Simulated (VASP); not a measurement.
**CrTe: how cutoff and mesh change the relaxed cell**

Aim: test the relaxed volume of CrTe against cutoff and mesh. The starting structure is a measured crystal structure from the Crystallography Open Database. The first relaxation on each setting starts from this cell expanded by 3 % in volume.

Program: VASP 6.6.1. Level of theory: Kohn-Sham DFT with plane waves and PAW; PBEsol. Results are calculated unless marked as measured.

### 1. Set-up

It takes space group P6_3/mmc (No. 194, hexagonal). The conventional cell has a = 3.981 Å, b = 3.981 Å, c = 6.211 Å, α = 90.00°, β = 90.00°, γ = 120.00°. Nearest to Te lie 6 Cr at 2.77 Å. Cr has 6 Te at 2.77 Å and 2 Cr at 3.11 Å nearest. Farther neighbours and most contacts between anions are not listed.

Structure file:

```xyz
4
Lattice="3.9810 0.0000 0.0000 -1.9905 3.4476 0.0000 0.0000 0.0000 6.2110" Properties=species:S:1:pos:R:3 pbc="T T T"
Te    1.9905    1.1492    4.6583
Te    0.0000    2.2984    1.5528
Cr    0.0000    0.0000    3.1055
Cr    0.0000    0.0000    0.0000
```

### 2. Reference relaxation

This run starts from the cell of an earlier relaxation, which isn't shown; the restart sets up the plane waves anew.

INCAR reads:

```
SYSTEM = CrTe
PREC = Accurate
ENCUT = 450
EDIFF = 1E-06
NELM = 100
ISMEAR = 1
SIGMA = 0.15
LREAL = .FALSE.
ALGO = Normal
GGA = PS
NBANDS = 26
ISPIN = 2
MAGMOM = 0 0 3 3
LMAXMIX = 4
LORBIT = 11
LWAVE = .FALSE.
LCHARG = .FALSE.
KPAR = 4
IBRION = 2
NSW = 50
ISIF = 3
EDIFFG = -0.004
```

POSCAR reads:

```
CrTe
1.0
    4.0338079393      0.0000000000      0.0000000000
   -2.0169039696      3.4933801494      0.0000000000
    0.0000000000      0.0000000000      5.9206931409
Te Cr
2 2
Direct
    0.6666666667      0.3333333333      0.7500000000
    0.3333333333      0.6666666667      0.2500000000
    0.0000000000      0.0000000000      0.5000000000
    0.0000000000      0.0000000000      0.0000000000
```

KPOINTS reads:

```
Automatic mesh
0
Gamma
10 10 6
0 0 0
```

The projector-augmented-wave data sets are Te and Cr_pv (PBE family, release 64).

Run with:

```bash
> mpirun -np 4 vasp_std
```

The log of the run:

```text
[banner, memory and clock lines left out]
running    4 mpi-ranks, on    1 nodes
 distrk:  each k-point on    1 cores,    4 groups
 distr:  one band on    1 cores,    1 groups

 POSCAR found type information on POSCAR TeCr
 POSCAR found :  2 types and       4 ions
|                                                                             |
|               ----> ADVICE to this user running VASP <----                  |
|                                                                             |
|     You enforced a specific xc type in the INCAR file but a different       |
|     [... a line on the potential file left out ...]
|     I HOPE YOU KNOW WHAT YOU ARE DOING!                                     |
|                                                                             |

 LDA part: xc-table for (Slater+PW92), standard interpolation
 POSCAR, INCAR and KPOINTS ok, starting setup
 FFT: planning ... GRIDC
 FFT: planning ... GRID_SOFT
 FFT: planning ... GRID
 WAVECAR not read
 entering main loop
       N       E                     dE             d eps       ncg     rms          rms(c)
DAV:   1     0.293509536768E+03    0.29351E+03   -0.17398E+04  6528   0.121E+03
DAV:   2    -0.101754920201E+02   -0.30369E+03   -0.29337E+03  5956   0.351E+02
DAV:   3    -0.278388934653E+02   -0.17663E+02   -0.17123E+02  7224   0.860E+01
DAV:   4    -0.283332384489E+02   -0.49434E+00   -0.49176E+00  6692   0.130E+01
DAV:   5    -0.283492766550E+02   -0.16038E-01   -0.16033E-01  8088   0.245E+00    0.138E+01
DAV:   6    -0.280449549615E+02    0.30432E+00   -0.17796E+01  6704   0.356E+01    0.125E+01
DAV:   7    -0.272716056575E+02    0.77335E+00   -0.41859E+00  6498   0.203E+01    0.510E+00
DAV:   8    -0.273055316104E+02   -0.33926E-01   -0.28997E-01  6328   0.238E+00    0.326E+00
DAV:   9    -0.273034668725E+02    0.20647E-02   -0.28982E-02  7142   0.105E+00    0.129E+00
DAV:  10    -0.273055834337E+02   -0.21166E-02   -0.51086E-03  7040   0.538E-01    0.742E-01
DAV:  11    -0.273053008484E+02    0.28259E-03   -0.26385E-03  6744   0.248E-01    0.269E-01
DAV:  12    -0.273054504280E+02   -0.14958E-03   -0.26757E-04  6390   0.106E-01    0.882E-02
DAV:  13    -0.273054526400E+02   -0.22120E-05   -0.21750E-05  7614   0.321E-02    0.279E-02
DAV:  14    -0.273054518926E+02    0.74745E-06   -0.41229E-06  5356   0.107E-02
   1 F= -.27305452E+02 E0= -.27304948E+02  d E =-.273055E+02  mag=     6.7705
[... from here on, the cycles between the ionic steps are left out ...]
   2 F= -.27305475E+02 E0= -.27305064E+02  d E =-.230726E-04  mag=     6.7557
   3 F= -.27305487E+02 E0= -.27305033E+02  d E =-.349694E-04  mag=     6.7627
   4 F= -.27305488E+02 E0= -.27305048E+02  d E =-.363530E-04  mag=     6.7604
   5 F= -.27305488E+02 E0= -.27305042E+02  d E =-.361077E-04  mag=     6.7614
   6 F= -.27305488E+02 E0= -.27305037E+02  d E =-.357809E-04  mag=     6.7621
   7 F= -.27305488E+02 E0= -.27305034E+02  d E =-.360097E-04  mag=     6.7624
   8 F= -.27305486E+02 E0= -.27305065E+02  d E =0.171265E-05  mag=     6.7570
   9 F= -.27305489E+02 E0= -.27305049E+02  d E =-.142374E-05  mag=     6.7605
  10 F= -.27305501E+02 E0= -.27305056E+02  d E =-.118073E-04  mag=     6.7597
  11 F= -.27305507E+02 E0= -.27305051E+02  d E =-.171997E-04  mag=     6.7576
 curvature:  -2.17 expect dE=-0.183E-04 dE for cont linesearch -0.770E-05
 ZBRENT: interpolating
 opt :   2.3173  next Energy=   -27.305511 (dE=-0.212E-04)
 bond charge predicted
       N       E                     dE             d eps       ncg     rms          rms(c)
DAV:   1    -0.273055651634E+02   -0.58685E-04   -0.20609E-03  5986   0.333E-01    0.589E-02
DAV:   2    -0.273055299428E+02    0.35221E-04   -0.18242E-04  6692   0.124E-01    0.407E-02
DAV:   3    -0.273055182957E+02    0.11647E-04   -0.41798E-05  6554   0.646E-02    0.220E-02
DAV:   4    -0.273055133423E+02    0.49535E-05   -0.13774E-05  7976   0.166E-02    0.123E-02
DAV:   5    -0.273055129284E+02    0.41386E-06   -0.98412E-07  3958   0.894E-03
  12 F= -.27305513E+02 E0= -.27305062E+02  d E =-.236024E-04  mag=     6.7583
 curvature:  -1.12 expect dE=-0.463E-05 dE for cont linesearch -0.102E-05
 trial: gam= 0.00000 g(F)=  0.994E-49 g(S)=  0.413E-05 ort =-0.462E-05 (trialstep = 0.110E+01)
 search vector abs. value=  0.413E-05
 reached required accuracy - stopping structural energy minimisation
```

Wall time 1.8 min (4 MPI ranks of Intel Xeon 6975P-C (Granite Rapids), shared host); peak memory 1.3 GiB; 7.3 min of CPU time.

Lines that name or quote the potential files are left out of all logs, and their timing lines are given in words.

OUTCAR, selected parts (step 2):

```text
ion  position               nearest neighbor table
   1  0.667  0.333  0.750-   3 2.76   4 2.76   3 2.76   4 2.76   3 2.76   4 2.76
   2  0.333  0.667  0.250-   3 2.76   4 2.76   3 2.76   4 2.76   3 2.76   4 2.76
   3  0.000  0.000  0.500-   1 2.76   2 2.76   2 2.76   1 2.76   1 2.76   2 2.76   4 2.96   4 2.96

  LATTYP: Found a hexagonal cell.
 ALAT       =     4.0338079393
 C/A-ratio  =     1.4677677346

 Subroutine GETGRP returns: Found 24 space group operations
 (whereof 12 operations were pure point group operations)

The static configuration has the point symmetry D_3d.
 The point group associated with its full space group is D_6h.

 Found     56 irreducible k-points:

   k-points           NKPTS =     56   k-points in BZ     NKDIM =     56   number of bands    NBANDS=     26

   dimension x,y,z NGX =    28 NGY =   28 NGZ =   42
   dimension x,y,z NGXF=    56 NGYF=   56 NGZF=   84

   ENCUT  =  450.0 eV  33.07 Ry    5.75 a.u.   6.98  6.98 10.24*2*pi/ulx,y,z

   NELECT =      36.0000    total number of electrons

 k-points in reciprocal lattice and weights: Automatic mesh
   0.00000000  0.00000000  0.00000000       0.002
   0.10000000 -0.00000000  0.00000000       0.010
   0.20000000 -0.00000000  0.00000000       0.010
   0.30000000  0.00000000  0.00000000       0.010
   0.40000000 -0.00000000  0.00000000       0.010
   0.50000000 -0.00000000  0.00000000       0.005
   0.10000000  0.10000000  0.00000000       0.010
   0.20000000  0.10000000  0.00000000       0.020
   0.30000000  0.10000000  0.00000000       0.020
[...]
0.40000000  0.20000000  0.50000000       0.010
   0.30000000  0.30000000  0.50000000       0.010

 average (electrostatic) potential at core
       1 -86.0023       2 -86.0023       3 -67.1099       4 -67.1099

 E-fermi :   8.9462

 spin component 1
 k-point     1 :       0.0000    0.0000    0.0000
  band No.  band energies     occupation
    ...
     17       7.7075      1.00000
     18       7.7075      1.00000
     19       7.9287      1.00000
     20       7.9287      1.00000
     21       8.9427      0.51968
     22       9.2547     -0.00663
     23      10.9762     -0.00000
     24      10.9762     -0.00000
     25      10.9932     -0.00000
     26      12.2848      0.00000

 k-point     2 :       0.1000   -0.0000    0.0000
  band No.  band energies     occupation
    ...
     16       7.0234      1.00000
     17       7.5114      1.00000
     18       7.8016      1.00000
     19       7.8570      1.00000
     20       7.9267      1.00000
     21       9.2132     -0.01519
     22       9.2854     -0.00314
     23      10.1631     -0.00000
     24      10.8662     -0.00000
     25      11.8789     -0.00000
    ...

 k-point     3 :       0.2000   -0.0000    0.0000
  band No.  band energies     occupation
    ...
     16       7.1481      1.00000
     17       7.3928      1.00000
     18       7.7773      1.00000
     19       7.8066      1.00000
     20       7.9219      1.00000
     21       9.0651      0.01172
     22       9.4616     -0.00001
     23       9.8149     -0.00000
     24      10.8157     -0.00000
     25      12.2009      0.00000
    ...

 k-point     4 :       0.3000    0.0000    0.0000
  band No.  band energies     occupation
    ...
     18       7.6122      1.00000
     19       7.7160      1.00000
     20       7.9174      1.00000
     21       8.6955      1.01982
     22       8.9344      0.56640
     23      10.0434     -0.00000
     24      10.9642     -0.00000
     25      12.1482      0.00000
     26      13.1701      0.00000

 k-point     5 :       0.4000   -0.0000    0.0000
  band No.  band energies     occupation
    ...
     18       7.4621      1.00000
     19       7.6687      1.00000
     20       7.9163      1.00000
     21       8.1482      1.00000
     22       8.6943      1.01946
     23      10.0075     -0.00000
     24      11.1436     -0.00000
     25      12.1155      0.00000
     26      12.7845      0.00000

 k-point     6 :       0.5000   -0.0000    0.0000
  band No.  band energies     occupation
    ...
     18       7.5210      1.00000
     19       7.6379      1.00000
     20       7.8778      1.00000
     21       7.9173      1.00000
     22       8.6479      1.00830
     23       9.9765     -0.00000
     24      11.2168     -0.00000
     25      12.1355      0.00000
     26      12.5318      0.00000

  Total       -0.0125860     -0.0125860     -0.0050487     -0.0000000      0.0000000      0.0000000
  in kB       -0.2420172     -0.2420172     -0.0970813     -0.0000000      0.0000000      0.0000000
  external PRESSURE =      -0.1937053 kB  Pullay stress =       0.0000000 kB

  energy-cutoff  :      450.00
  volume of cell :       83.32
      direct lattice vectors                 reciprocal lattice vectors
     4.034556337  0.000000000  0.000000000     0.247858728  0.143101303  0.000000000
    -2.017278168  3.494028281 -0.000000000    -0.000000000  0.286202606  0.000000000
     0.000000000 -0.000000000  5.910552986    -0.000000000  0.000000000  0.169188907

 POSITION                                       TOTAL-FORCE (eV/Angst)
 -----------------------------------------------------------------------------------
      2.01728      1.16468      4.43291         0.000000      0.000000     -0.000000
     -0.00000      2.32935      1.47764         0.000000     -0.000000      0.000000
      0.00000     -0.00000      2.95528         0.000000      0.000000      0.000000
      0.00000      0.00000      0.00000        -0.000000      0.000000      0.000000
 -----------------------------------------------------------------------------------
    total drift:                               -0.000000      0.000000      0.000000

  FREE ENERGIE OF THE ION-ELECTRON SYSTEM (eV)
  ---------------------------------------------------
  free  energy   TOTEN  =       -27.3055129284 eV

  energy  without entropy=      -27.3041612964  energy(sigma->0) =      -27.30506238

 reached required accuracy - stopping structural energy minimisation

 total charge
# of ion       s       p       d       tot
------------------------------------------
    1        1.351   2.035   0.068   3.454
    2        1.351   2.035   0.068   3.454
    3        0.244   6.202   4.222  10.669
    4        0.244   6.202   4.222  10.669
--------------------------------------------------
tot          3.190  16.474   8.581  28.245

 magnetization (x)
# of ion       s       p       d       tot
------------------------------------------
    1        0.004  -0.128   0.024  -0.101
    2        0.004  -0.128   0.024  -0.101
    3        0.038   0.035   3.128   3.201
    4        0.038   0.035   3.128   3.201
--------------------------------------------------
tot          0.083  -0.186   6.304   6.201

[... 6 further parts left out ...]
```

CONTCAR:

```
CrTe
   1.00000000000000
     4.0345563366727113    0.0000000000000107    0.0000000000000000
    -2.0172781682863370    3.4940282805368770   -0.0000000000000000
     0.0000000000000000   -0.0000000000000000    5.9105529857186099
  Te              Cr
     2     2
Direct
     0.6666666667000030    0.3333333332999970    0.7500000000000000
     0.3333333332999970    0.6666666667000030    0.2500000000000000
     0.0000000000000000    0.0000000000000000    0.5000000000000000
     0.0000000000000000    0.0000000000000000    0.0000000000000000
```

Logs of long relaxations may skip ionic steps without a mark.

The PAW data sets were made with PBE, which is usual practice but a small mismatch for other functionals. The run keeps the 24 symmetry operations of its start, so it cannot find a distortion of lower symmetry.

The reference relaxation ends at 20.830 Å³ an atom.

### 3. Relaxation with a cutoff of 270 eV

Against step 2 the input has ENCUT = 270. This run starts from the cell of an earlier relaxation, which isn't shown; the restart sets up the plane waves anew.

INCAR, as its differences from that of step 2:

```diff
@@ -2,3 +2,3 @@
 PREC = Accurate
-ENCUT = 450
+ENCUT = 270
 EDIFF = 1E-06
```

POSCAR reads:

```
CrTe
1.0
    3.9974945807      0.0000000000      0.0000000000
   -1.9987472904      3.4619318584      0.0000000000
    0.0000000000      0.0000000000      5.9352650729
Te Cr
2 2
Direct
    0.6666666667      0.3333333333      0.7500000000
    0.3333333333      0.6666666667      0.2500000000
    0.0000000000      0.0000000000      0.5000000000
    0.0000000000      0.0000000000      0.0000000000
```

KPOINTS is that of step 2.

Run with:

```bash
> mpirun -np 4 vasp_std
```

The log of the run:

```text
[banner, memory and clock lines left out]
running    4 mpi-ranks, on    1 nodes
[...]
[... a notice as in an earlier step ...]

 LDA part: xc-table for (Slater+PW92), standard interpolation
 POSCAR, INCAR and KPOINTS ok, starting setup
[...]
entering main loop
       N       E                     dE             d eps       ncg     rms          rms(c)
DAV:   1     0.210560934488E+03    0.21056E+03   -0.13668E+04  6880   0.828E+02
DAV:   2    -0.165967844932E+02   -0.22716E+03   -0.21907E+03  6304   0.286E+02
DAV:   3    -0.280584860332E+02   -0.11462E+02   -0.11151E+02  7032   0.661E+01
DAV:   4    -0.283329802031E+02   -0.27449E+00   -0.27344E+00  7062   0.931E+00
[...]
DAV:  14    -0.272755029645E+02    0.19966E-05   -0.43298E-06  5456   0.127E-02    0.104E-02
DAV:  15    -0.272755017988E+02    0.11658E-05   -0.68728E-07  3256   0.749E-03    0.220E-03
DAV:  16    -0.272755017336E+02    0.65150E-07   -0.10767E-07  3146   0.209E-03
   1 F= -.27275502E+02 E0= -.27275456E+02  d E =-.272755E+02  mag=     6.7106
[... from here on, the cycles between the ionic steps are left out ...]
   2 F= -.27280515E+02 E0= -.27279496E+02  d E =-.501307E-02  mag=     6.4784
   3 F= -.27281129E+02 E0= -.27280291E+02  d E =-.562767E-02  mag=     6.5661
   4 F= -.27281130E+02 E0= -.27280321E+02  d E =-.562822E-02  mag=     6.5724
   5 F= -.27282021E+02 E0= -.27281069E+02  d E =-.891090E-03  mag=     6.5621
   6 F= -.27282336E+02 E0= -.27281296E+02  d E =-.120601E-02  mag=     6.5506
   7 F= -.27282359E+02 E0= -.27281286E+02  d E =-.231091E-04  mag=     6.5305
   8 F= -.27282358E+02 E0= -.27281291E+02  d E =-.223151E-04  mag=     6.5357
   9 F= -.27282352E+02 E0= -.27281296E+02  d E =-.157057E-04  mag=     6.5428
  10 F= -.27282356E+02 E0= -.27281294E+02  d E =-.201012E-04  mag=     6.5393
  11 F= -.27282358E+02 E0= -.27281292E+02  d E =-.219215E-04  mag=     6.5369
  12 F= -.27282358E+02 E0= -.27281292E+02  d E =-.220327E-04  mag=     6.5361
[...]
reached required accuracy - stopping structural energy minimisation
```

Elapsed: 57 s, on 4 MPI ranks; peak memory 0.84 GiB; 3.7 min of CPU time.

From OUTCAR (step 3):

```text
  Total       -0.0105421     -0.0105421     -0.0150176      0.0000000      0.0000000      0.0000000
  in kB       -0.2091491     -0.2091491     -0.2979421      0.0000000      0.0000000      0.0000000
  external PRESSURE =      -0.2387468 kB  Pullay stress =       0.0000000 kB

 POSITION                                       TOTAL-FORCE (eV/Angst)
 -----------------------------------------------------------------------------------
      1.99656      1.15271      4.38619        -0.000000      0.000000      0.000000
     -0.00000      2.30543      1.46206         0.000000     -0.000000     -0.000000
     -0.00000      0.00000      2.92413        -0.000000      0.000000     -0.000000
     -0.00000      0.00000      0.00000        -0.000000      0.000000     -0.000000
 -----------------------------------------------------------------------------------
    total drift:                               -0.000000      0.000000      0.000000

  FREE ENERGIE OF THE ION-ELECTRON SYSTEM (eV)
  ---------------------------------------------------
  free  energy   TOTEN  =       -27.2823579984 eV

  energy  without entropy=      -27.2791586556  energy(sigma->0) =      -27.28129155

 magnetization (x)
# of ion       s       p       d       tot
------------------------------------------
    1        0.002  -0.118   0.025  -0.092
    2        0.002  -0.118   0.025  -0.092
    3        0.037   0.036   3.024   3.097
    4        0.037   0.036   3.024   3.097
--------------------------------------------------
tot          0.078  -0.164   6.097   6.011

[... 2 parts as in an earlier step ...]

[... 2 further parts left out ...]
[key lines of the parts left out:]
E-fermi :   9.3914
```

With a cutoff of 270 eV the cell ends at 20.189 Å³ an atom, -3.08 % from the reference, and since the restart alone still moved it by -1.7 % it may not have settled.

(Part 1 of 2 ends here.)

[Lines on the potential files, build, host, timing and source positions are cut from VASP's logs without a mark.]

[Logs are printed without paths, hosts, clocks, repeated set-up lines and the standing remarks that a program may print on its own settings, such as how far it seeks lower states.]

[Hosts, paths, dates, database ids (printed as entryN), source tags and the programs' standing remarks are cut or masked in the printed files.]
